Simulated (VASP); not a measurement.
# SnO: binding between layers

SnO, P4/nmm (no. 129), 4 atoms in the cell. PBE; PAW potentials Sn_d, O (PBE set).

## Input

INCAR:
```
SYSTEM = SnO
  PREC = Accurate
  ENCUT = 520
  EDIFF = 1E-6
  ISMEAR = 0
  SIGMA = 0.02
  LREAL = .False.
  LASPH = .True.
  GGA_COMPAT = .False.
  ALGO = Normal
  NELM = 150
  ISIF = 2
  LWAVE = .False.
  LCHARG = .False.
  GGA = PE
  KPAR = 4
```

KPOINTS.step1:
```
k-points
0
Gamma
  5 5 5
```

KPOINTS.step3:
```
k-points
0
Gamma
  5 5 4
```

KPOINTS.step8:
```
k-points
0
Gamma
  5 5 3
```

KPOINTS.step9:
```
k-points
0
Gamma
  5 5 2
```

POSCAR.step1:
```
SnO
1.0
    3.8136952200      0.0000000000      0.0000000000
    0.0000000000      3.8136952200      0.0000000000
    0.0000000000      0.0000000000      4.5869133000
Sn O
2 2
Direct
    0.5000000000      0.0000000000      0.7492318750
    0.0000000000      0.5000000000      0.2507681250
    0.0000000000      0.0000000000      0.0000000000
    0.5000000000      0.5000000000      0.0000000000
```

POSCAR.step2:
```
SnO
1.0
    3.8136952200      0.0000000000      0.0000000000
    0.0000000000      3.8136952200      0.0000000000
    0.0000000000      0.0000000000      4.7369133000
Sn O
2 2
Direct
    0.5000000000      0.0000000000      0.7571727460
    0.0000000000      0.5000000000      0.2428272540
    0.0000000000      0.0000000000      0.0000000000
    0.5000000000      0.5000000000      0.0000000000
```

POSCAR.step3:
```
SnO
1.0
    3.8136952200      0.0000000000      0.0000000000
    0.0000000000      3.8136952200      0.0000000000
    0.0000000000      0.0000000000      4.8869133000
Sn O
2 2
Direct
    0.5000000000      0.0000000000      0.7646261400
    0.0000000000      0.5000000000      0.2353738600
    0.0000000000      0.0000000000      0.0000000000
    0.5000000000      0.5000000000      0.0000000000
```

POSCAR.step4:
```
SnO
1.0
    3.8136952200      0.0000000000      0.0000000000
    0.0000000000      3.8136952200      0.0000000000
    0.0000000000      0.0000000000      5.0369133000
Sn O
2 2
Direct
    0.5000000000      0.0000000000      0.7716356070
    0.0000000000      0.5000000000      0.2283643930
    0.0000000000      0.0000000000      0.0000000000
    0.5000000000      0.5000000000      0.0000000000
```

POSCAR.step5:
```
SnO
1.0
    3.8136952200      0.0000000000      0.0000000000
    0.0000000000      3.8136952200      0.0000000000
    0.0000000000      0.0000000000      5.1869133000
Sn O
2 2
Direct
    0.5000000000      0.0000000000      0.7782396620
    0.0000000000      0.5000000000      0.2217603380
    0.0000000000      0.0000000000      0.0000000000
    0.5000000000      0.5000000000      0.0000000000
```

POSCAR.step6:
```
SnO
1.0
    3.8136952200      0.0000000000      0.0000000000
    0.0000000000      3.8136952200      0.0000000000
    0.0000000000      0.0000000000      5.4869133000
Sn O
2 2
Direct
    0.5000000000      0.0000000000      0.7903645300
    0.0000000000      0.5000000000      0.2096354700
    0.0000000000      0.0000000000      0.0000000000
    0.5000000000      0.5000000000      0.0000000000
```

POSCAR.step7:
```
SnO
1.0
    3.8136952200      0.0000000000      0.0000000000
    0.0000000000      3.8136952200      0.0000000000
    0.0000000000      0.0000000000      6.0869133000
Sn O
2 2
Direct
    0.5000000000      0.0000000000      0.8110287450
    0.0000000000      0.5000000000      0.1889712550
    0.0000000000      0.0000000000      0.0000000000
    0.5000000000      0.5000000000      0.0000000000
```

POSCAR.step8:
```
SnO
1.0
    3.8136952200      0.0000000000      0.0000000000
    0.0000000000      3.8136952200      0.0000000000
    0.0000000000      0.0000000000      7.8869133000
Sn O
2 2
Direct
    0.5000000000      0.0000000000      0.8541569300
    0.0000000000      0.5000000000      0.1458430700
    0.0000000000      0.0000000000      0.0000000000
    0.5000000000      0.5000000000      0.0000000000
```

POSCAR.step9:
```
SnO
1.0
    3.8136952200      0.0000000000      0.0000000000
    0.0000000000      3.8136952200      0.0000000000
    0.0000000000      0.0000000000     12.8869133000
Sn O
2 2
Direct
    0.5000000000      0.0000000000      0.9107426570
    0.0000000000      0.5000000000      0.0892573430
    0.0000000000      0.0000000000      0.0000000000
    0.5000000000      0.5000000000      0.0000000000
```

Commands (each step's output is kept before the next begins):
```
cat potpaw_PBE.64/Sn_d/POTCAR potpaw_PBE.64/O/POTCAR > POTCAR
cp KPOINTS.step1 KPOINTS
cp POSCAR.step1 POSCAR
mpirun -np 4 vasp_std > vasp.out
rm WAVECAR CHG
cp POSCAR.step2 POSCAR
mpirun -np 4 vasp_std > vasp.out
rm WAVECAR CHG
cp KPOINTS.step3 KPOINTS
cp POSCAR.step3 POSCAR
mpirun -np 4 vasp_std > vasp.out
rm WAVECAR CHG
cp POSCAR.step4 POSCAR
mpirun -np 4 vasp_std > vasp.out
rm WAVECAR CHG
cp POSCAR.step5 POSCAR
mpirun -np 4 vasp_std > vasp.out
rm WAVECAR CHG
cp POSCAR.step6 POSCAR
mpirun -np 4 vasp_std > vasp.out
rm WAVECAR CHG
cp POSCAR.step7 POSCAR
mpirun -np 4 vasp_std > vasp.out
rm WAVECAR CHG
cp KPOINTS.step8 KPOINTS
cp POSCAR.step8 POSCAR
mpirun -np 4 vasp_std > vasp.out
rm WAVECAR CHG
cp KPOINTS.step9 KPOINTS
cp POSCAR.step9 POSCAR
mpirun -np 4 vasp_std > vasp.out
```

## Result

- Binding energy, rigid layers (meV/Å²): 10.0
- Best gap between layers (Å): 2.77

Rigid layers pulled apart:

| Gap (Å) | Energy (meV/Å² a gap) |
|---|---|
| 2.29 | -4.59 |
| 2.44 | -7.78 |
| 2.59 | -9.40 |
| 2.74 | -9.96 |
| 2.89 | -9.80 |
| 3.19 | -8.34 |
| 3.79 | -4.72 |
| 5.59 | -0.59 |
| 10.59 | 0.00 |

VASP 6.6.1 took 66 s on 4 cores (Intel Xeon 6975P-C (Granite Rapids)), a shared host.
